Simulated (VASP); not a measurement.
# LaAg (Pm-3m) in VASP: notebook

One crystal, LaAg, is run at these levels: LDA, PBEsol; tasks: single point.

All numbers are computed with VASP 6.6.1; they aren't measurements. Logs are shortened: lines on timing, memory, paths and dates and some standing lists are left out, and cuts for length are marked.

## Step 1: Starting point

It takes space group Pm-3m (No. 221, cubic). The conventional cell has a = 3.760 Å, b = 3.760 Å, c = 3.760 Å, α = 90.00°, β = 90.00°, γ = 90.00°. La (site symmetry m-3m) has 8 Ag at 3.26 Å as nearest neighbours. Ag (site symmetry m-3m) has 8 La at 3.26 Å as nearest neighbours.

## Step 2: Single point, LDA

Contents of INCAR:

```
SYSTEM = LaAg
  PREC = Accurate
  ENCUT = 520
  EDIFF = 1E-6
  ISMEAR = -1
  SIGMA = 0.05
  LREAL = .FALSE.
  LASPH = .TRUE.
  NELM = 100
  ALGO = Normal
  ISIF = 2
  LWAVE = .FALSE.
  LCHARG = .FALSE.
  NBANDS = 18
```

Contents of KPOINTS:

```
regular mesh
0
G
  10 10 10
  0 0 0
```

Contents of POSCAR:

```
LaAg
1.0
    3.7600000000      0.0000000000      0.0000000000
    0.0000000000      3.7600000000      0.0000000000
    0.0000000000      0.0000000000      3.7600000000
La Ag
1 1
Direct
    0.5000000000      0.5000000000      0.5000000000
    0.0000000000      0.0000000000      0.0000000000
```

Potentials or basis: VASP PAW LDA potentials, release 64 (La, Ag).

On the command line:

```
$ cat potpaw_LDA.64/La/POTCAR potpaw_LDA.64/Ag/POTCAR > POTCAR
$ mpirun -np 1 vasp_std > vasp.out
```

OUTCAR:

```text
SYSTEM = LaAg
   PREC = Accurate
   ENCUT = 520
   EDIFF = 1E-6
   ISMEAR = -1
   LREAL = .FALSE.
   LASPH = .TRUE.
   NELM = 100
   ISIF = 2

 ion  position               nearest neighbor table
   1  0.500  0.500  0.500-   2 3.26   2 3.26   2 3.26   2 3.26   2 3.26   2 3.26   2 3.26   2 3.26

   2  0.000  0.000  0.000-   1 3.26   1 3.26   1 3.26   1 3.26   1 3.26   1 3.26   1 3.26   1 3.26

  LATTYP: Found a simple cubic cell.
 ALAT       =     3.7600000000

  Lattice vectors:

 A1 = (   3.7600000000,   0.0000000000,   0.0000000000)
 A2 = (   0.0000000000,   3.7600000000,   0.0000000000)
 A3 = (   0.0000000000,   0.0000000000,   3.7600000000)

Analysis of symmetry for initial positions (statically):
=====================================================================
 Subroutine PRICEL returns:
 Original cell was already a primitive cell.

 Routine SETGRP: Setting up the symmetry group for a
 simple cubic supercell.

 Subroutine GETGRP returns: Found 48 space group operations
 (whereof 48 operations were pure point group operations)
 out of a pool of 48 trial point group operations.

The static configuration has the point symmetry O_h .

Analysis of symmetry for dynamics (positions and initial velocities):
=====================================================================
 Subroutine PRICEL returns:
 Original cell was already a primitive cell.

 Routine SETGRP: Setting up the symmetry group for a
 simple cubic supercell.

 Subroutine GETGRP returns: Found 48 space group operations
 (whereof 48 operations were pure point group operations)
 out of a pool of 48 trial point group operations.

The dynamic configuration has the point symmetry O_h .

 Subroutine INISYM returns: Found 48 space group operations
 (whereof 48 operations are pure point group operations),
 and found     1 'primitive' translations

----------------------------------------------------------------------------------------

                                     Primitive cell

  volume of cell :      53.1574

  direct lattice vectors                    reciprocal lattice vectors
     3.760000000  0.000000000  0.000000000     0.265957447  0.000000000  0.000000000
     0.000000000  3.760000000  0.000000000     0.000000000  0.265957447  0.000000000
     0.000000000  0.000000000  3.760000000     0.000000000  0.000000000  0.265957447

  length of vectors
     3.760000000  3.760000000  3.760000000     0.265957447  0.265957447  0.265957447

  position of ions in fractional coordinates (direct lattice)
     0.500000000  0.500000000  0.500000000
     0.000000000  0.000000000  0.000000000

  ion indices of the primitive-cell ions
   primitive index   ion index
                 1           1
                 2           2

----------------------------------------------------------------------------------------

 KPOINTS: regular mesh

Automatic generation of k-mesh.
 Grid dimensions read from file:
 generate k-points for:   10   10   10

 Generating k-lattice:

  Cartesian coordinates                     Fractional coordinates (reciprocal lattice)
     0.026595745  0.000000000  0.000000000     0.100000000  0.000000000  0.000000000
     0.000000000  0.026595745  0.000000000     0.000000000  0.100000000  0.000000000
     0.000000000  0.000000000  0.026595745     0.000000000  0.000000000  0.100000000

  Length of vectors
     0.026595745  0.026595745  0.026595745

  Shift w.r.t. Gamma in fractional coordinates (k-lattice)
     0.000000000  0.000000000  0.000000000

 Subroutine IBZKPT returns following result:
 ===========================================

 Found     56 irreducible k-points:

 Following reciprocal coordinates:
            Coordinates               Weight
  0.000000  0.000000  0.000000      1.000000
  0.100000  0.000000  0.000000      6.000000
  0.200000  0.000000  0.000000      6.000000
  0.300000  0.000000  0.000000      6.000000
  0.400000  0.000000  0.000000      6.000000
  0.500000  0.000000  0.000000      3.000000
[... 16 lines left out ...]
  0.200000  0.100000  0.100000     24.000000
  0.300000  0.100000  0.100000     24.000000
 [... further k-points ...]
   k-points           NKPTS =     56   k-points in BZ     NKDIM =     56   number of bands    NBANDS=     18
   number of dos      NEDOS =    301   number of ions     NIONS =      2
   total plane-waves  NPLWV =  21952
   dimension x,y,z NGX =    28 NGY =   28 NGZ =   28
   dimension x,y,z NGXF=    56 NGYF=   56 NGZF=   56
   ions per type =               1   1
   NGX,Y,Z   is equivalent  to a cutoff of  12.38, 12.38, 12.38 a.u.
   NGXF,Y,Z  is equivalent  to a cutoff of  24.76, 24.76, 24.76 a.u.
 SYSTEM =  LaAg
   PREC   = accura    normal or accurate (medium, high low for compatibility)
   ISTART =      0    job   : 0-new  1-cont  2-samecut
   ICHARG =      2    charge: 1-file 2-atom 10-const
   ISPIN  =      1    spin polarized calculation?
   LNONCOLLINEAR =      F non collinear calculations
   LSORBIT =      F    spin-orbit coupling
   LASPH  =      T    aspherical Exc in radial PAW
   ENCUT  =  520.0 eV  38.22 Ry    6.18 a.u.   6.99  6.99  6.99*2*pi/ulx,y,z
   NELM   =    100;   NELMIN=  2; NELMDL= -5     # of ELM steps
   EDIFF  = 0.1E-05   stopping-criterion for ELM
   LREAL  =      F    real-space projection
   EDIFFG = 0.1E-04   stopping-criterion for IOM
   NSW    =      0    number of steps for IOM
   IBRION =     -1    ionic relax: 0-MD 1-quasi-New 2-CG
   NFREE  =      0    steps in history (QN), initial steepest desc. (CG)
   ISIF   =      2    stress and relaxation
   ISYM   =      2    0-nonsym 1-usesym 2-fastsym
   POTIM  = 0.5000    time-step for ionic-motion
   TEBEG  =    0.0;   TEEND  =   0.0 temperature during run
   PSTRESS=    0.0 pullay stress
   NELECT =      22.0000    total number of electrons
   NUPDOWN=      -1.0000    fix difference up-down
   EMIN   =  10.00;   EMAX   =-10.00  energy-range for DOS
   EFERMI =   0.00;   METHOD = LEGACY
   ISMEAR =    -1;   SIGMA  =   0.05  broadening in eV -4-tet -1-fermi 0-gaus
   EFERMI_NEDOS =   21; number of points for ismear=-14 and -15
   IALGO  =     38    algorithm
   IMIX   =      4    mixing-type and parameters
     AMIX     =   0.40;   BMIX     =  1.00
     AMIX_MAG =   1.60;   BMIX_MAG =  1.00
  volume/ion in A,a.u.               =      26.58       179.36
  Fermi-wavevector in a.u.,A,eV,Ry     =   1.220004  2.305473 20.251040  1.488409
  Thomas-Fermi vector in A             =   2.355236
   LORBIT       =      0    0 simple, 1 ext, 2 COOP (PROOUT), +10 PAW based schemes
   GGA     = CA    functional components
   LHFCALC =     F    Hartree Fock is set to
   AEXX    =    0.0000 exact exchange contribution
   IVDW    =     0    specifies the selected vdW correction
   LEPSILON=     F    determine dielectric tensor
   LRPA    =     F    only Hartree local field effects (RPA)
 non-spin polarized calculation
  energy-cutoff  :      520.00
  volume of cell :       53.16
 maximum number of plane-waves:      1472
 NGX is ok and might be reduce to    28
   NGX = 13   NGY = 13   NGZ = 13

 number of electron      21.9999986 magnetization

 Free energy of the ion-electron system (eV)
  ---------------------------------------------------
  ext. energy  EPLUGINS =         0.00000000
  ---------------------------------------------------
  free energy    TOTEN  =        -9.76889452 eV

  energy without entropy =       -9.74769356  energy(sigma->0) =       -9.75829404

 E-fermi :   8.1968     XC(G=0): -10.7684

 val. band max:        8.1940633228   @ k =   0.3000   0.0000   0.0000
 cond. band min:       8.2069095947   @ k =   0.5000   0.5000   0.5000
 fundamental gap:      0.0128462719
 Fermi energy:         8.1968336314

 k-point     1 :       0.0000    0.0000    0.0000
  band No.  band energies     occupation
      1     -24.7108      2.00000
      2      -8.1035      2.00000
      3      -8.1035      2.00000
      4      -8.1035      2.00000
      5       2.8388      2.00000
      6       2.8388      2.00000
[... 10 lines left out ...]
     17       9.7122      0.00000
     18       9.7122      0.00000

 k-point     2 :       0.1000    0.0000    0.0000
  band No.  band energies     occupation
      1     -24.7044      2.00000
      2      -8.1894      2.00000
      3      -8.0978      2.00000
      4      -8.0978      2.00000
      5       2.8611      2.00000
      6       2.9060      2.00000
[... 10 lines left out ...]
     17       9.7261      0.00000
     18       9.7264      0.00000

 k-point     3 :       0.2000    0.0000    0.0000
  band No.  band energies     occupation
      1     -24.6876      2.00000
      2      -8.4056      2.00000
      3      -8.0830      2.00000
      4      -8.0830      2.00000
      5       2.9209      2.00000
      6       3.0811      2.00000
[... 10 lines left out ...]
     17       9.7635      0.00000
     18       9.7686      0.00000

 k-point     4 :       0.3000    0.0000    0.0000
  band No.  band energies     occupation
      1     -24.6666      2.00000
      2      -8.6574      2.00000
      3      -8.0646      2.00000
      4      -8.0646      2.00000
      5       2.9978      2.00000
      6       3.2936      2.00000
[... 10 lines left out ...]
     17       9.8087      0.00000
     18       9.8126      0.00000

 k-point     5 :       0.4000    0.0000    0.0000
  band No.  band energies     occupation
      1     -24.6495      2.00000
      2      -8.8505      2.00000
      3      -8.0497      2.00000
      4      -8.0497      2.00000
      5       3.0627      2.00000
      6       3.4598      2.00000
[... 10 lines left out ...]
     17       9.8435      0.00000
     18       9.8472      0.00000

 k-point     6 :       0.5000    0.0000    0.0000
  band No.  band energies     occupation
      1     -24.6430      2.00000
      2      -8.9220      2.00000
      3      -8.0439      2.00000
      4      -8.0439      2.00000
      5       3.0882      2.00000
      6       3.4839      2.00000
[... 10 lines left out ...]
     17       9.8558      0.00000
     18       9.8558      0.00000

 k-point     7 :       0.1000    0.1000    0.0000
  band No.  band energies     occupation
      1     -24.6980      2.00000
      2      -8.1926      2.00000
      3      -8.1727      2.00000
      4      -8.0919      2.00000
      5       2.9025      2.00000
      6       2.9494      2.00000
[... 10 lines left out ...]
     17       9.7389      0.00000
     18       9.7541      0.00000

 k-point     8 :       0.2000    0.1000    0.0000
  band No.  band energies     occupation
      1     -24.6813      2.00000
      2      -8.3973      2.00000
      3      -8.1639      2.00000
      4      -8.0764      2.00000
      5       2.9623      2.00000
      6       3.1110      2.00000
[... 10 lines left out ...]
     17       9.7754      0.00000
     18       9.7795      0.00000
[... 229 lines left out ...]
     17      10.0015      0.00000
     18      10.0629      0.00000

 k-point    20 :       0.5000    0.4000    0.0000
  band No.  band energies     occupation
      1     -24.5866      2.00000
      2      -8.7808      2.00000
      3      -8.7013      2.00000
      4      -7.9620      2.00000
      5       2.9509      2.00000
      6       2.9883      2.00000
[... 10 lines left out ...]
     17      10.0188      0.00000
     18      10.0727      0.00000

 k-point    21 :       0.5000    0.5000    0.0000
  band No.  band energies     occupation
      1     -24.5806      2.00000
      2      -8.7654      2.00000
      3      -8.7654      2.00000
      4      -7.9532      2.00000
      5       2.9091      2.00000
      6       2.9501      2.00000
[... 10 lines left out ...]
     17      10.0409      0.00000
     18      10.0760      0.00000

 k-point    22 :       0.1000    0.1000    0.1000
  band No.  band energies     occupation
      1     -24.6917      2.00000
      2      -8.1938      2.00000
      3      -8.1668      2.00000
      4      -8.1668      2.00000
      5       2.9662      2.00000
      6       2.9662      2.00000
[... 10 lines left out ...]
     17       9.7734      0.00000
     18       9.7914      0.00000

 k-point    23 :       0.2000    0.1000    0.1000
  band No.  band energies     occupation
      1     -24.6751      2.00000
      2      -8.3889      2.00000
      3      -8.1624      2.00000
      4      -8.1512      2.00000
      5       3.0109      2.00000
      6       3.1309      2.00000
[... 10 lines left out ...]
     17       9.8103      0.00000
     18       9.8161      0.00000

 k-point    24 :       0.3000    0.1000    0.1000
  band No.  band energies     occupation
      1     -24.6545      2.00000
      2      -8.6345      2.00000
      3      -8.1378      2.00000
      4      -8.1318      2.00000
      5       3.0676      2.00000
      6       3.3127      2.00000
[... 10 lines left out ...]
     17       9.8462      0.00000
     18       9.8506      0.00000

 [... further k-points ...]

------------------------ aborting loop because EDIFF is reached ----------------------------------------

  FORCE on cell =-STRESS in cart. coord.  units (eV):
  Direction    XX          YY          ZZ          XY          YZ          ZX
  --------------------------------------------------------------------------------------
  -------------------------------------------------------------------------------------
  Total       -0.8273364     -0.8273364     -0.8273364      0.0000000     -0.0000000      0.0000000
  in kB      -24.9361365    -24.9361365    -24.9361365      0.0000000     -0.0000000      0.0000000
  external PRESSURE =     -24.9361365 kB  Pullay stress =       0.0000000 kB

 VOLUME and BASIS-vectors are now :
 -----------------------------------------------------------------------------
  energy-cutoff  :      520.00
  volume of cell :       53.16
      direct lattice vectors                 reciprocal lattice vectors
     3.760000000  0.000000000  0.000000000     0.265957447  0.000000000  0.000000000
     0.000000000  3.760000000  0.000000000     0.000000000  0.265957447  0.000000000
     0.000000000  0.000000000  3.760000000     0.000000000  0.000000000  0.265957447

 POSITION                                       TOTAL-FORCE (eV/Angst)
 -----------------------------------------------------------------------------------
      1.88000      1.88000      1.88000         0.000000      0.000000      0.000000
      0.00000      0.00000      0.00000         0.000000      0.000000      0.000000
 -----------------------------------------------------------------------------------
    total drift:                               -0.000000      0.000000      0.000000

  FREE ENERGIE OF THE ION-ELECTRON SYSTEM (eV)
  ---------------------------------------------------
  free  energy   TOTEN  =        -9.7688945167 eV

  energy  without entropy=       -9.7476935636  energy(sigma->0) =       -9.75829404
```

Wall time 42 s (1 thread of Intel Xeon Platinum 8488C (Sapphire Rapids), shared host); peak memory 0.19 GiB.

Results:

```
Free energy            : -9.7689 eV
Pressure               : -2.5 GPa
Band gap on the k mesh : none (metal or under the smearing width)
```

Levels at points of the mesh, in eV from the Fermi level:
| k point | band 9 | band 10 | band 11 | band 12 | band 13 | band 14 |
| --- | --- | --- | --- | --- | --- | --- |
| (0.00, 0.00, 0.00) | -4.70 | -4.70 | 0.18 | 0.18 | 1.50 | 1.50 |
| (0.50, 0.00, 0.00) | -4.65 | -2.25 | -1.77 | -0.14 | 1.38 | 1.38 |
| (0.50, 0.50, 0.00) | -4.31 | -2.66 | 0.84 | 0.84 | 0.90 | 1.48 |
| (0.50, 0.50, 0.50) | -4.29 | -1.72 | -1.72 | -1.72 | 0.01 | 1.54 |

## Step 3: Single point, PBEsol (functional pbesol, volume scaled by 1.04)

Contents of INCAR:

```
SYSTEM = LaAg
ALGO = Normal
EDIFF = 1E-6
ENCUT = 520
GGA = PS
ISIF = 2
ISMEAR = -1
LASPH = .True.
LCHARG = .True.
LELF = .True.
LREAL = .False.
LVHAR = .True.
LWAVE = .False.
NBANDS = 18
NELM = 100
PREC = Accurate
SIGMA = 0.05
```

Contents of KPOINTS:

```
k-points
0
Gamma
  10 10 10
  0 0 0
```

Contents of POSCAR:

```
LaAg
1.0
    3.8094793584      0.0000000000      0.0000000000
    0.0000000000      3.8094793584      0.0000000000
    0.0000000000      0.0000000000      3.8094793584
La Ag
1 1
Direct
    0.5000000000      0.5000000000      0.5000000000
    0.0000000000      0.0000000000      0.0000000000
```

Potentials or basis: VASP PAW PBE potentials, release 64 (La, Ag).

On the command line:

```
$ cat potpaw_PBE.64/La/POTCAR potpaw_PBE.64/Ag/POTCAR > POTCAR
$ mpirun -np 1 vasp_std > vasp.out
```

Wall time 45 s (1 thread of Intel Xeon Platinum 8488C (Sapphire Rapids), shared host); peak memory 0.21 GiB.

It converged, with:

| Property | Result |
| --- | --- |
| Free energy | -9.0846 eV |
| Pressure | -2.4 GPa |
| Band gap on the k mesh | none (metal or under the smearing width) |

Levels at points of the mesh, in eV from the Fermi level:
| k point | band 8 | band 9 | band 10 | band 11 | band 12 | band 13 | band 14 | band 15 |
| --- | --- | --- | --- | --- | --- | --- | --- | --- |
| (0.00, 0.00, 0.00) | -4.56 | -4.56 | -4.56 | 0.17 | 0.17 | 1.61 | 1.61 | 1.61 |
| (0.50, 0.00, 0.00) | -4.55 | -4.51 | -2.23 | -1.79 | -0.10 | 1.37 | 1.37 | 1.59 |
| (0.50, 0.50, 0.00) | -4.84 | -4.20 | -2.57 | 0.83 | 0.88 | 0.88 | 1.60 | 1.62 |
| (0.50, 0.50, 0.50) | -4.18 | -4.18 | -1.63 | -1.63 | -1.63 | 0.12 | 1.66 | 1.66 |

Caveat: the PAW data sets were made with another functional, which shifts forces and pressure a little. The run has no spin-orbit coupling, so splittings on La are missing.
